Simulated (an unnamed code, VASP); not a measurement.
# LuGe2: VASP beside the unnamed code, part 2 of 2

One calculation is typed for both programs; each brings its own data sets. How far apart do they land? The cell is taken from a series of runs on this material, whose earlier steps may have relaxed, scaled, displaced or heated it; both programs get it as it stands.

VASP 6.6.1 and the unnamed code.

So far. Step 2 (VASP: relaxation of cell and atoms, PBEsol): The data set Lu_3 holds the 4f electrons frozen in the core, so no f bands or f moments appear.

### 3. The unnamed code: relaxation of cell and atoms, PBEsol

Level of this step: the unnamed code beside VASP: Kohn-Sham DFT, plane waves, PBEsol (unnamed code).

The unnamed code runs on its PAW soft_1 files.

The same cell, functional, mesh and smearing now go to the unnamed code, which takes its cutoff from its data sets.

Input file input.yaml:

```yaml
crystal:
  lattice:
    - [1.9758533886, -7.5614762801, 0.0]
    - [1.9758533886, 7.5614762801, 0.0]
    - [0.0, 0.0, 3.8561390562]
  atoms:
    - { symbol: Lu, position: [0.8984468178, 0.1015531822, 0.25] }
    - { symbol: Lu, position: [0.1015531822, 0.8984468178, 0.75] }
    - { symbol: Ge, position: [0.2519634133, 0.7480365867, 0.25] }
    - { symbol: Ge, position: [0.7480365867, 0.2519634133, 0.75] }
    - { symbol: Ge, position: [0.557171643, 0.442828357, 0.25] }
    - { symbol: Ge, position: [0.442828357, 0.557171643, 0.75] }
kpoints:
  mp_grid: { grid: [8, 8, 8] }
hamiltonian:
  xc: pbesol
  pseudopotentials: { kind: paw, paw: { folder: soft_1 }, xc_functional: pbe }
scf:
  occupations: { method: methfessel_paxton, width: 0.2 }
output:
  forces: true
  stress: true
  eigenvalues: true
relax:
  adjacent_minimum: "off"
  f_tol: 0.001
  max_steps: 60
  cell: { stress_tol: 0.01 }
```

On the command line:

```sh
> dft run input.yaml --threads 8 --pin off --max-ram 20480MiB --backend cpu --events-out ev --progress --plain --runs-dir out
```

Numbers of over 12 decimals in the logs are rounded to 6 here.

The program printed:

```text
Engine: dft, aarch64-unknown-linux-gnu
Pseudopotentials: kind: paw
Pseudopotential: Lu, paw, valence charge 25, recommended cutoff 420 eV (normal), soft_1/Lu.paw
Pseudopotential: Ge, paw, valence charge 14, recommended cutoff 420 eV (normal), soft_1/Ge.paw
Functional definition: PBEsol
  exchange = pbesol_x
  correlation = pbesol_c
Crystal: 6 atoms, lattice volume = 115.224 Å³
Basis set: ecut = 420 eV, 2283 PW (Γ), exchange–correlation on 108×108×54 points (8 copies of the dense FFT grid, shifted against one another)
Bands: 64, of which v1, the nominal top of the filled ones, is band 53 counted from 1 (52 counted from 0)
Symmetry: 8 space group operations
Space group: Cmcm (ITA 63), of the structure as read, at distance tolerance 4.9e-5 Å
k-points: 105 of 512
Non-local potential: Lu, projectors of the file, l = 0: 3, l = 1: 2, l = 2: 2, l = 3: 3
Non-local potential: Ge, projectors of the file, l = 0: 2, l = 1: 2, l = 2: 3, l = 3: 1
PAW form: soft (Blöchl's): semilocal exchange-correlation on the pseudo side does not see the compensation charge
PAW frozen core: Lu, regenerated for the run's functional, and the local potential with it (the file was generated under x = pbe(κ = 0.804, μ = 0.219515), c = pbe(β = 0.066725))
PAW frozen core: Ge, regenerated for the run's functional, and the local potential with it (the file was generated under x = pbe(κ = 0.804, μ = 0.219515), c = pbe(β = 0.066725))
PAW one-centre angular grid: Lu, 590 points (default); XC on 64 Gauss nodes
PAW one-centre angular grid: Ge, 590 points (default); XC on 64 Gauss nodes
Initial density: superposition of atomic densities (chi_scale 0.1, normalization cell, long waves kept (reshape's long-wave potential 0.13 eV rms))
Initial wavefunctions: pseudopotential atomic-orbital guess
Functional: x = pbesol(κ = 0.804, μ = 0.123457), c = pbesol(β = 0.046)
SCF iter   1: F=—  HF=-46245.913345 eV  |F-HF|=—  |Δ(HF+E_count)|=         —  Δρ=6.78e-2  dr2=1.75e1  ethr=3.10e-3  ⟨swp⟩=6.3  Hψ=26292  notcnv=0
preconditioner: auto → Kerker (q_TF=auto, 2.691 Å⁻¹)  [metal: Δε(μ)=0.006 eV  Ē_g=17.759 eV  σ=0.200 eV  W_gap=0.03  n_scr=44 (ndim 8)  ℏωp=34.9 eV  f_vac=0.000  D(μ)=2.94/eV (n_scr^D=18)]
SCF iter   2: F=—  HF=-46243.498457 eV  |F-HF|=—  |Δ(HF+E_count)|=    2.41e0  S|Δr|=    0.00e0  Δρ=3.32e-2  dr2=5.95e0  ethr=3.10e-3  ⟨swp⟩=4.2  Hψ=15497  notcnv=0  defer=380
SCF iter   3: F=—  HF=-46242.898113 eV  |F-HF|=—  |Δ(HF+E_count)|=   6.00e-1  S|Δr|=    0.00e0  Δρ=2.58e-2  dr2=2.00e0  ethr=3.10e-3  ⟨swp⟩=3.9  Hψ=17972  notcnv=0  defer=388
SCF iter   4: F=—  HF=-46242.049253 eV  |F-HF|=—  |Δ(HF+E_count)|=   8.49e-1  S|Δr|=    0.00e0  Δρ=9.29e-3  dr2=3.20e-1  ethr=1.89e-3  ⟨swp⟩=3.5  Hψ=16382  notcnv=0  defer=400
SCF iter   5: F=—  HF=-46242.059091 eV  |F-HF|=—  |Δ(HF+E_count)|=   9.84e-3  S|Δr|=    0.00e0  Δρ=5.12e-3  dr2=8.41e-2  ethr=3.01e-4  ⟨swp⟩=2.1  Hψ=13677  notcnv=0  defer=397
SCF iter   6: F=—  HF=-46242.031111 eV  |F-HF|=—  |Δ(HF+E_count)|=   2.80e-2  S|Δr|=    0.00e0  Δρ=1.52e-3  dr2=5.22e-3  ethr=7.94e-5  ⟨swp⟩=2.1  Hψ=11925  notcnv=0  defer=397
SCF iter   7: F=—  HF=-46242.035947 eV  |F-HF|=—  |Δ(HF+E_count)|=   4.84e-3  S|Δr|=    0.00e0  Δρ=8.52e-4  dr2=2.58e-3  ethr=4.92e-6  ⟨swp⟩=3.6  Hψ=17348  notcnv=0  defer=396
SCF iter   8: F=—  HF=-46242.035935 eV  |F-HF|=—  |Δ(HF+E_count)|=   1.17e-5  S|Δr|=    0.00e0  Δρ=4.44e-4  dr2=2.52e-4  ethr=2.43e-6  ⟨swp⟩=2.0  Hψ=11884  notcnv=0  defer=396
SCF iter   9: F=—  HF=-46242.035590 eV  |F-HF|=—  |Δ(HF+E_count)|=   3.45e-4  S|Δr|=    0.00e0  Δρ=1.68e-4  dr2=4.39e-5  ethr=2.38e-7  ⟨swp⟩=2.9  Hψ=13537  notcnv=0  defer=396
SCF iter  10: F=—  HF=-46242.035766 eV  |F-HF|=—  |Δ(HF+E_count)|=   1.76e-4  S|Δr|=    0.00e0  Δρ=7.21e-5  dr2=7.03e-6  ethr=4.14e-8  ⟨swp⟩=2.6  Hψ=12946  notcnv=0  defer=396
SCF iter  11: F=—  HF=-46242.035766 eV  |F-HF|=—  |Δ(HF+E_count)|=   2.57e-7  S|Δr|=    0.00e0  Δρ=3.09e-5  dr2=7.54e-7  ethr=6.63e-9  ⟨swp⟩=2.6  Hψ=13953  notcnv=0  defer=396
SCF iter  12: F=—  HF=-46242.035765 eV  |F-HF|=—  |Δ(HF+E_count)|=   6.50e-7  S|Δr|=    0.00e0  Δρ=1.11e-5  dr2=1.65e-7  ethr=7.11e-10  ⟨swp⟩=3.0  Hψ=16102  notcnv=0  defer=396
SCF iter  13: F=-46242.035765 eV  HF=-46242.035765 eV  |F-HF|=3.73e-8  |Δ(HF+E_count)|=   1.78e-7  S|Δr|=    0.00e0  Δρ=7.19e-6  dr2=6.07e-8  ethr=9.43e-11  ⟨swp⟩=16.9  Hψ=49632  notcnv=0
SCF 1 converged in 13 iterations: F = -46242.035765 eV  dr2 = 6.07e-8
  greatest PAW one-centre occupation: 0.998 electrons in one spin orbital (limit 2), on the Ge atom at site 3 (counted from 0), in its partial waves of l = 2
relax step   1: F+E_penalty+E_count = -46242.03576475 eV  Δ(F+E_penalty+E_count) = +0.000e0 eV  max|allowed force component| = 5.432e-2 eV/Å  Δτ_max = 0.0000 Å  P = -0.029 GPa  Ω = 115.224 Å³  (13 SCF iters, dr2 threshold 1.00e-7 eV, accepted)
[...]
relax step   5: F+E_penalty+E_count = -46242.03717030 eV  Δ(F+E_penalty+E_count) = -2.241e-4 eV  max|allowed force component| = 9.456e-4 eV/Å  Δτ_max = 0.0013 Å  P = -0.002 GPa  Ω = 115.324 Å³  energy of the carried Pulay correction = -3.206e-5 eV  (6 SCF iters, dr2 threshold 1.45e-7 eV, accepted)
[...]
relax step   6: F+E_penalty+E_count = -46242.03722170 eV  Δ(F+E_penalty+E_count) = -5.140e-5 eV  max|allowed force component| = 8.839e-4 eV/Å  Δτ_max = 0.0000 Å  P = -0.001 GPa  Ω = 115.324 Å³  stress off target by 8.51e-3 GPa  SCF on the basis re-selected at this cell (its energy is not comparable with the rows above)  (9 SCF iters)
basis re-selected at this cell: Δ(F+E_penalty+E_count) = -5.140e-5 eV, ΔP = +0.001 GPa vs the last step (what re-selecting the basis moved, of the pressure what is left beyond the Pulay correction that the steps carried, after the strain that the cell walked since its last selection, with what the two solves' SCF thresholds leave and, on support functions, any second-order correction that the steps lacked; it is no m [...]
SCF converged after 9 iterations
Stability not checked: this state was not tested for a lower state beside it, because cold or Methfessel-Paxton smearing, or corrected tetrahedra, fill the levels in a way that the test cannot read (fill_not_monotonic; see scf.lower_state_search)
Free energy (F): -46242.037222 eV
Harris-Foulkes:  -46242.037222 eV  (|F-HF|=1.46e-11)
Internal energy: -46242.042212 eV  (E = F + TS)
E sigma→0 (E₀):  -46242.038469 eV
Entropy (-TS):   0.004990 eV (0.832 meV/atom)
Fermi energy:    13.842330 eV
Step filling:    the computed levels leave a gap of 0.0117 eV = 0.1 smearing widths at the electron count; against every level under it full and every level over it empty, smearing changes F+E_penalty+E_count by +0.633 meV and its σ→0 estimate by -0.615 meV
--- Per-component energies (eV) ---
  E_band       = -252.012650
  E_kinetic    = 1219.957425
  E_local      = -20613.914467  (includes V_loc(G=0)·N_el)
  E_nonlocal   = 2238.997185
  E_hartree    = 9141.012120
  E_xc         = -704.598238
  E_vxc        = -774.658889  (∫ρ·V_xc dr)
  E_paw        = -22483.675329  (= ΣΔE_a)
  E_vpaw       = -604.418126  (= ΣTr[D̂ρ^β])
  E_aug_tail   = 0.000020  (compensation charges beyond the density's cutoff)
  E_ewald      = -15045.876447
  E_core_change = 6.055520  (= ΣΔE_core)
  E_smearing   = 0.004990  (= −TS)
  E_closure    = -0.000000  (closes the sum)
  Σ components = -46242.037222   (vs F -46242.037222, Δ=0.00e0)
--- Forces (eV/Å), atoms counted from 1 ---
  atom   1  Lu    -0.00000000    -0.00027971     0.00000000
  atom   2  Lu    -0.00000000     0.00027971     0.00000000
  atom   3  Ge     0.00000000    -0.00056644     0.00000000
  atom   4  Ge    -0.00000000     0.00056644     0.00000000
  atom   5  Ge     0.00000000    -0.00088392     0.00000000
  atom   6  Ge    -0.00000000     0.00088392     0.00000000
  max |Σ_I F_I| component: 3.47e-18 eV/Å
--- Stress (GPa, compression-positive) ---
        0.004103       0.000000      -0.000000
        0.000000       0.000918       0.000000
       -0.000000       0.000000      -0.008508
  P = ⅓ Tr σ = -0.0012 GPa (-0.012 kbar)
--- Band table (eV; the first three rows and the last of 105) ---
  k-point 0: bands = [... 49 lower, 12.3259, 12.4785, 12.5139, 13.0445, 14.5455, 16.8951, 16.9255, 16.9527, ... 7 higher]
  k-point 1: bands = [... 49 lower, 12.4970, 12.5519, 13.0085, 13.0514, 15.3144, 15.6273, 16.0441, 16.5553, ... 7 higher]
  k-point 2: bands = [... 49 lower, 12.4558, 12.9425, 13.1762, 13.7211, 14.5989, 15.3525, 15.9631, 16.4941, ... 7 higher]
  k-point 104: bands = [... 49 lower, 11.9176, 12.7383, 12.7383, 14.1966, 14.1966, 14.6944, 14.6944, 17.1561, ... 7 higher]
--- Relaxed structure (5 steps of the walk, 4 accepted, 1 SCFs on fresh bases) ---
  F+E_penalty+E_count = -46242.03722170 eV   max|allowed force component| = 8.839e-4 eV/Å   (the final SCF, on the basis selected at the relaxed cell)
  cell:  # Å, volume = 115.3237 Å³
    - [1.980460, -7.576141, 1.1698284758761745e-19]
    - [1.980460, 7.576141, 1.1698284758762106e-19]
    - [2.2830748986276814e-19, 0, 3.843035]
  atoms:
    - { symbol: Lu, position: [0.897980, 0.102020, 0.250000] }
    - { symbol: Lu, position: [0.102020, 0.897980, 0.750000] }
    - { symbol: Ge, position: [0.252052, 0.747948, 0.250000] }
    - { symbol: Ge, position: [0.747948, 0.252052, 0.750000] }
    - { symbol: Ge, position: [0.556554, 0.443446, 0.250000] }
    - { symbol: Ge, position: [0.443446, 0.556554, 0.750000] }
```

Wall time 60 s (8 threads of Arm Neoverse V2, shared host); peak memory 1.1 GiB.

The column dr2 measures how far the density is from self-consistency, as an energy; F and HF (Harris–Foulkes) agree once it is small.

### 4. Differences

Known differences besides the potentials themselves: the data sets hold 106 valence electrons in the unnamed code (on its PAW soft_1 files) and 74 in VASP; the cutoff is 420 eV in the unnamed code and 500 eV in VASP; the unnamed code makes its cores anew for this functional, VASP keeps those of its PBE data sets; the unnamed code adds a Pulay correction to the stress that steers its cell, VASP none. Total energies have different zeros and are not compared.

Compared:

```csv
quantity,unnamed code,VASP,difference
volume (Å³),115.32,115.82,-0.43 %
"edge a after relaxation, in the typed setting (Å)",7.831,7.854,-0.30 %
"edge c after relaxation, in the typed setting (Å)",3.843,3.843,+0.01 %
```

### 5. Summary of results

```yaml
difference_in_volume_relaxation_of_cell_and_atoms_pbesol: -0.43 %
```

The difference in volume is -0.43 % (relaxation of cell and atoms, PBEsol), within the 1.2 % picked in this series as the mark of a large difference, as far as the stopping tolerances let one tell. The data sets hold unlike numbers of valence electrons (106 in the unnamed code and 74 in VASP), so part of the differences may come from the potentials. 1 further pair of this series is not shown here. Such differences can come from data sets, numerical settings and the points named under the comparisons, not from the functional's error against experiment.

[Lines on the potential files, build, host, timing and source positions are cut from VASP's logs without a mark.]

[Logs are printed without paths, hosts, clocks, repeated set-up lines and the standing remarks that a program may print on its own settings, such as how far it seeks lower states.]

[Hosts, paths, dates, database ids (printed as entryN), source tags and the programs' standing remarks are cut or masked in the printed files.]

[VASP runs that did not converge can be left out without a line of their own.]
